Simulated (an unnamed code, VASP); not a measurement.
# TiO2: VASP beside the unnamed code, part 2 of 2

Wanted: the spread between two codes on one cell, functional and k mesh. The cell is taken from a series of runs on this material, whose earlier steps may have relaxed, scaled, displaced or heated it; both programs get it as it stands.

VASP 6.6.1 and the unnamed code.

So far: Starting point; VASP: relaxation of cell and atoms, PBEsol.

### 3. The unnamed code: relaxation of cell and atoms, PBEsol

Level of this step: the unnamed code beside VASP: Kohn-Sham DFT, plane waves, PBEsol (unnamed code).

The unnamed code runs on its PAW soft_1 files.

The same cell, functional and mesh now go to the unnamed code.

Input file input.yaml:

```yaml
crystal:
  lattice:
    - [0.0, 4.1636054903, 4.1636054903]
    - [4.1636054903, 0.0, 4.1636054903]
    - [4.1636054903, 4.1636054903, 0.0]
  atoms:
    - { symbol: Ti, position: [0.625, 0.625, 0.125] }
    - { symbol: Ti, position: [0.125, 0.625, 0.625] }
    - { symbol: Ti, position: [0.625, 0.125, 0.625] }
    - { symbol: Ti, position: [0.625, 0.625, 0.625] }
    - { symbol: O, position: [0.3904128631, 0.3904128631, 0.3904128631] }
    - { symbol: O, position: [0.3904128631, 0.8287614108, 0.3904128631] }
    - { symbol: O, position: [0.3904128631, 0.3904128631, 0.8287614108] }
    - { symbol: O, position: [0.8287614108, 0.3904128631, 0.3904128631] }
    - { symbol: O, position: [0.8595871369, 0.8595871369, 0.4212385892] }
    - { symbol: O, position: [0.4212385892, 0.8595871369, 0.8595871369] }
    - { symbol: O, position: [0.8595871369, 0.4212385892, 0.8595871369] }
    - { symbol: O, position: [0.8595871369, 0.8595871369, 0.8595871369] }
kpoints:
  mp_grid: { grid: [6, 6, 6] }
hamiltonian:
  xc: pbesol
  pseudopotentials: { kind: paw, paw: { folder: soft_1 }, xc_functional: pbe }
scf:
  occupations: { method: fixed }
output:
  forces: true
  stress: true
  eigenvalues: true
basis:
  ecutwfc: 600.0
relax:
  adjacent_minimum: "off"
  f_tol: 0.001
  max_steps: 60
  cell: { stress_tol: 0.01 }
```

The run is started by

```sh
> dft run input.yaml --threads 4 --pin off --max-ram 16384MiB --backend cpu --events-out ev --progress --plain --runs-dir out
```

Numbers of over 12 decimals in the logs are rounded to 6 here.

Log:

```text
Engine: dft, aarch64-unknown-linux-gnu
Pseudopotentials: kind: paw
Pseudopotential: Ti, paw, valence charge 12, recommended cutoff 420 eV (normal), soft_1/Ti.paw
Pseudopotential: O, paw, valence charge 6, recommended cutoff 420 eV (normal), soft_1/O.paw
Functional definition: PBEsol
  exchange = pbesol_x
  correlation = pbesol_c
Crystal: 12 atoms, lattice volume = 144.357 Å³
Basis set: ecut = 600 eV, 4909 PW (Γ), exchange–correlation on 96×96×96 points (8 copies of the dense FFT grid, shifted against one another)
Bands: 60, of which v1, the nominal top of the filled ones, is band 48 counted from 1 (47 counted from 0)
Symmetry: 48 space group operations
Space group: Fd-3m (ITA 227), of the structure as read, at distance tolerance 5.2e-5 Å
k-points: 16 of 216
Non-local potential: Ti, projectors of the file, l = 0: 3, l = 1: 2, l = 2: 3, l = 3: 1
Non-local potential: O, projectors of the file, l = 0: 2, l = 1: 2, l = 2: 1
PAW form: soft (Blöchl's): semilocal exchange-correlation on the pseudo side does not see the compensation charge
PAW frozen core: Ti, regenerated for the run's functional, and the local potential with it (the file was generated under x = pbe(κ = 0.804, μ = 0.219515), c = pbe(β = 0.066725))
PAW frozen core: O, regenerated for the run's functional, and the local potential with it (the file was generated under x = pbe(κ = 0.804, μ = 0.219515), c = pbe(β = 0.066725))
PAW one-centre angular grid: Ti, 590 points (default); XC on 64 Gauss nodes
PAW one-centre angular grid: O, 110 points (default); XC on 64 Gauss nodes
Initial density: superposition of atomic densities (chi_scale 0.1, normalization cell, long waves kept (reshape's long-wave potential 0.07 eV rms))
Initial wavefunctions: pseudopotential atomic-orbital guess
Functional: x = pbesol(κ = 0.804, μ = 0.123457), c = pbesol(β = 0.046)
SCF iter   1: F=—  HF=-14399.634955 eV  |F-HF|=—  |Δ(HF+E_count)|=         —  Δρ=5.54e-2  dr2=8.39e0  ethr=3.10e-3  ⟨swp⟩=5.2  Hψ=3209  notcnv=0  defer=152
preconditioner: auto → Resta (q_TF=auto, 2.549 Å⁻¹)  ε∞=8.3  [insulator: Δε(μ)=1.520 eV  Ē_g=9.165 eV  n_scr=50 (ndim 8)  ℏωp=24.7 eV  f_vac=0.068  ε∞_Penn≈8.3]
SCF iter   2: F=—  HF=-14398.324169 eV  |F-HF|=—  |Δ(HF+E_count)|=    1.31e0  Δρ=3.60e-2  dr2=3.26e0  ethr=3.10e-3  ⟨swp⟩=2.1  Hψ=1522  notcnv=0  defer=121
SCF iter   3: F=—  HF=-14398.075045 eV  |F-HF|=—  |Δ(HF+E_count)|=   2.49e-1  Δρ=5.15e-2  dr2=4.30e0  ethr=3.10e-3  ⟨swp⟩=2.0  Hψ=1458  notcnv=0  defer=126
SCF iter   4: F=—  HF=-14397.411915 eV  |F-HF|=—  |Δ(HF+E_count)|=   6.63e-1  Δρ=7.03e-3  dr2=8.92e-2  ethr=3.10e-3  ⟨swp⟩=2.7  Hψ=1509  notcnv=0  defer=109
SCF iter   5: F=—  HF=-14397.443022 eV  |F-HF|=—  |Δ(HF+E_count)|=   3.11e-2  Δρ=2.51e-3  dr2=1.45e-2  ethr=9.29e-5  ⟨swp⟩=2.1  Hψ=1287  notcnv=0  defer=160
SCF iter   6: F=—  HF=-14397.452665 eV  |F-HF|=—  |Δ(HF+E_count)|=   9.64e-3  Δρ=6.41e-4  dr2=5.37e-4  ethr=1.51e-5  ⟨swp⟩=2.0  Hψ=1335  notcnv=0  defer=160
SCF iter   7: F=—  HF=-14397.453595 eV  |F-HF|=—  |Δ(HF+E_count)|=   9.30e-4  Δρ=1.70e-4  dr2=4.64e-5  ethr=5.59e-7  ⟨swp⟩=2.0  Hψ=1363  notcnv=0  defer=151
SCF iter   8: F=—  HF=-14397.453458 eV  |F-HF|=—  |Δ(HF+E_count)|=   1.37e-4  Δρ=5.93e-5  dr2=4.60e-6  ethr=4.83e-8  ⟨swp⟩=2.3  Hψ=1705  notcnv=0  defer=117
SCF iter   9: F=—  HF=-14397.453459 eV  |F-HF|=—  |Δ(HF+E_count)|=   8.63e-7  Δρ=1.67e-5  dr2=5.31e-7  ethr=4.79e-9  ⟨swp⟩=2.7  Hψ=1630  notcnv=0  defer=114
SCF iter  10: F=-14397.453460 eV  HF=-14397.453459 eV  |F-HF|=1.15e-7  |Δ(HF+E_count)|=   6.51e-7  Δρ=4.81e-6  dr2=4.23e-8  ethr=1.04e-10  ⟨swp⟩=13.6  Hψ=4846  notcnv=0
SCF 1 converged in 10 iterations: F = -14397.453460 eV  dr2 = 4.23e-8
  greatest PAW one-centre occupation: 0.998 electrons in one spin orbital (limit 2), on the Ti atom at site 1 (counted from 0), in its partial waves of l = 0
relax step   1: F+E_penalty+E_count = -14397.45345951 eV  Δ(F+E_penalty+E_count) = +0.000e0 eV  max|allowed force component| = 2.972e-4 eV/Å  Δτ_max = 0.0000 Å  P = -0.003 GPa  Ω = 144.357 Å³  (10 SCF iters, dr2 threshold 1.00e-7 eV, accepted)
Initial density: handed on by an earlier stage of this run
Initial wavefunctions: pseudopotential atomic-orbital guess (no wavefunctions were taken with the density)
iter 1 solved again at ethr=3.99e-7 eV; its pass at ethr=3.10e-3 eV (dr2=3.83e-4 eV) is discarded
SCF iter   1: F=—  HF=-14397.453617 eV  |F-HF|=—  |Δ(HF+E_count)|=         —  Δρ=5.87e-6  dr2=5.99e-8  ethr=3.99e-7  ⟨swp⟩=3.0  Hψ=5464  notcnv=0  defer=160
eigensolver tolerance schedule: the retry pair's looser diagonalisation over-reported the residual by 6390.96 of it (diagonalisation noise at 4.63 of the residual, at the tolerance the schedule requests for it); recorded, not acted on — ethr = c·dr2/N_el stays at c = 1.0e-1
preconditioner: auto → Resta (q_TF=auto, 2.549 Å⁻¹)  ε∞=7.8  [insulator: Δε(μ)=1.790 eV  Ē_g=9.447 eV  n_scr=50 (ndim 8)  ℏωp=24.7 eV  f_vac=0.154  ε∞_Penn≈7.8]
SCF iter   2: F=—  HF=-14397.453459 eV  |F-HF|=—  |Δ(HF+E_count)|=   1.57e-4  Δρ=5.43e-6  dr2=3.92e-8  ethr=6.24e-11  ⟨swp⟩=3.3  Hψ=2204  notcnv=0  defer=158
SCF iter   3: F=—  HF=-14397.453459 eV  |F-HF|=—  |Δ(HF+E_count)|=   1.93e-8  Δρ=2.42e-6  dr2=1.04e-8  ethr=4.08e-11  ⟨swp⟩=2.0  Hψ=1185  notcnv=0  defer=158
SCF iter   4: F=—  HF=-14397.453460 eV  |F-HF|=—  |Δ(HF+E_count)|=   5.68e-8  Δρ=1.87e-6  dr2=3.50e-9  ethr=1.09e-11  ⟨swp⟩=2.9  Hψ=1474  notcnv=0  defer=158
SCF iter   5: F=—  HF=-14397.453460 eV  |F-HF|=—  |Δ(HF+E_count)|=  3.80e-10  Δρ=7.95e-7  dr2=4.83e-10  ethr=3.65e-12  ⟨swp⟩=2.0  Hψ=1189  notcnv=0  defer=158
SCF iter   6: F=-14397.453460 eV  HF=-14397.453460 eV  |F-HF|=1.09e-11  |Δ(HF+E_count)|=  1.27e-11  Δρ=7.10e-8  dr2=4.56e-12  ethr=1.00e-12  ⟨swp⟩=12.6  Hψ=6190  notcnv=0
SCF 2 converged in 6 iterations: F = -14397.453460 eV  dr2 = 4.56e-12
  greatest PAW one-centre occupation: 0.998 electrons in one spin orbital (limit 2), on the Ti atom at site 3 (counted from 0), in its partial waves of l = 0
relax step   2: F+E_penalty+E_count = -14397.45345954 eV  Δ(F+E_penalty+E_count) = -2.948e-8 eV  max|allowed force component| = 3.100e-4 eV/Å  Δτ_max = 0.0000 Å  P = -0.003 GPa  Ω = 144.357 Å³  stress off target by 2.99e-3 GPa  SCF on the basis re-selected at this cell (its energy is not comparable with the rows above)  (6 SCF iters)
basis re-selected at this cell: Δ(F+E_penalty+E_count) = -2.948e-8 eV, ΔP = +0.000 GPa vs the last step (what re-selecting the basis moved, of the pressure what is left beyond the Pulay correction that the steps carried, after the strain that the cell walked since its last selection, with what the two solves' SCF thresholds leave and, on support functions, any second-order correction that the steps lacked; it is no m [...]
SCF converged after 6 iterations
Free energy (F): -14397.453460 eV
Harris-Foulkes:  -14397.453460 eV  (|F-HF|=1.09e-11)
Internal energy: -14397.453460 eV  (E = F + TS)
E sigma→0 (E₀):  -14397.453460 eV
Fermi energy:    5.950487 eV
--- Per-component energies (eV) ---
  E_band       = -1021.187643
  E_kinetic    = 2459.247681
  E_local      = -8802.954079  (includes V_loc(G=0)·N_el)
  E_nonlocal   = 655.893714
  E_hartree    = 3499.805167
  E_xc         = -1029.246140
  E_vxc        = -1309.107016  (∫ρ·V_xc dr)
  E_paw        = -5313.920387  (= ΣΔE_a)
  E_vpaw       = -1023.879757  (= ΣTr[D̂ρ^β])
  E_aug_tail   = 0.001488  (compensation charges beyond the density's cutoff)
  E_ewald      = -5867.120745
  E_core_change = 0.839841  (= ΣΔE_core)
  E_smearing   = -0.000000  (= −TS)
  E_closure    = -0.000000  (closes the sum)
  Σ components = -14397.453460   (vs F -14397.453460, Δ=0.00e0)
--- Forces (eV/Å), atoms counted from 1 ---
  atom   1  Ti    -0.00000000     0.00000000    -0.00000000
  atom   2  Ti    -0.00000000     0.00000000    -0.00000000
  atom   3  Ti    -0.00000000     0.00000000    -0.00000000
  atom   4  Ti    -0.00000000    -0.00000000    -0.00000000
  atom   5  O      0.00031005     0.00031005     0.00031005
  atom   6  O     -0.00031005     0.00031005    -0.00031005
  atom   7  O     -0.00031005    -0.00031005     0.00031005
  atom   8  O      0.00031005    -0.00031005    -0.00031005
  atom   9  O      0.00031005     0.00031005    -0.00031005
  atom  10  O     -0.00031005     0.00031005     0.00031005
  atom  11  O      0.00031005    -0.00031005     0.00031005
  atom  12  O     -0.00031005    -0.00031005    -0.00031005
  max |Σ_I F_I| component: 4.61e-18 eV/Å
--- Stress (GPa, compression-positive) ---
       -0.002994       0.000000      -0.000000
        0.000000      -0.002994       0.000000
       -0.000000       0.000000      -0.002994
  P = ⅓ Tr σ = -0.0030 GPa (-0.030 kbar)
--- Band table (eV; the first three rows and the last of 16) ---
  k-point 0: bands = [... 44 lower, 5.0579, 5.9159, 5.9159, 5.9159, 7.7406, 7.7406, 9.3504, 9.3504, ... 8 higher]
  k-point 1: bands = [... 44 lower, 5.1250, 5.6464, 5.9171, 5.9171, 7.9513, 7.9513, 9.3918, 9.3918, ... 8 higher]
  k-point 2: bands = [... 44 lower, 5.1634, 5.2537, 5.9261, 5.9261, 8.3401, 8.3401, 9.4882, 9.4882, ... 8 higher]
  k-point 15: bands = [... 44 lower, 5.3596, 5.3596, 5.5648, 5.5648, 9.0719, 9.0719, 9.2408, 9.2408, ... 8 higher]
--- Relaxed structure (1 steps of the walk, 1 accepted, 1 SCFs on fresh bases) ---
  F+E_penalty+E_count = -14397.45345954 eV   max|allowed force component| = 3.100e-4 eV/Å   (the final SCF, on the basis selected at the relaxed cell)
  cell:  # Å, volume = 144.3573 Å³
    - [0.0, 4.1636054903, 4.1636054903]
    - [4.1636054903, 0.0, 4.1636054903]
    - [4.1636054903, 4.1636054903, 0.0]
  atoms:
    - { symbol: Ti, position: [0.625000, 0.625000, 0.125] }
    - { symbol: Ti, position: [0.125, 0.625000, 0.625000] }
    - { symbol: Ti, position: [0.625000, 0.125, 0.625000] }
    - { symbol: Ti, position: [0.625000, 0.625000, 0.625000] }
    - { symbol: O, position: [0.390412863075, 0.390412863075, 0.390412863075] }
    - { symbol: O, position: [0.390412863075, 0.828761410775, 0.390412863075] }
    - { symbol: O, position: [0.390412863075, 0.390412863075, 0.828761410775] }
    - { symbol: O, position: [0.828761410775, 0.390412863075, 0.390412863075] }
    - { symbol: O, position: [0.859587, 0.859587, 0.421239] }
    - { symbol: O, position: [0.421239, 0.859587, 0.859587136925] }
    - { symbol: O, position: [0.859587, 0.421239, 0.859587136925] }
    - { symbol: O, position: [0.859587, 0.859587, 0.859587] }
```

Wall time 10 s (4 threads of Arm Neoverse V1, shared host); peak memory 0.77 GiB.

### 4. Comparison

Known differences besides the potentials themselves: fixed occupations in the unnamed code, narrow Gaussian smearing in VASP; the unnamed code makes its cores anew for this functional, VASP keeps those of its PBE data sets; the unnamed code adds a Pulay correction to the stress that steers its cell, VASP none. Total energies have different zeros and are not compared.

Both answers:

```
                                         quantity  unnamed   VASP  difference
                                      volume (Å³)  144.36  144.61     -0.18 %
edge a after relaxation, in the typed setting (Å)   5.888   5.892     -0.06 %
```

### 5. Results

```yaml
difference_in_volume_relaxation_of_cell_and_atoms_pbesol: -0.18 %
```

What this shows: The difference in volume is -0.18 % (relaxation of cell and atoms, PBEsol), within the 1.2 % picked in this series as the mark of a large difference, as far as the stopping tolerances let one tell. Such differences can come from data sets, numerical settings and the points named under the comparisons, not from the functional's error against experiment.

[Lines on the potential files, build, host, timing and source positions are cut from VASP's logs without a mark.]

[Logs are printed without paths, hosts, clocks, repeated set-up lines and the standing remarks that a program may print on its own settings, such as how far it seeks lower states.]

[Hosts, paths, dates, database ids (printed as entryN), source tags and the programs' standing remarks are cut or masked in the printed files.]

[VASP runs that did not converge can be left out without a line of their own.]
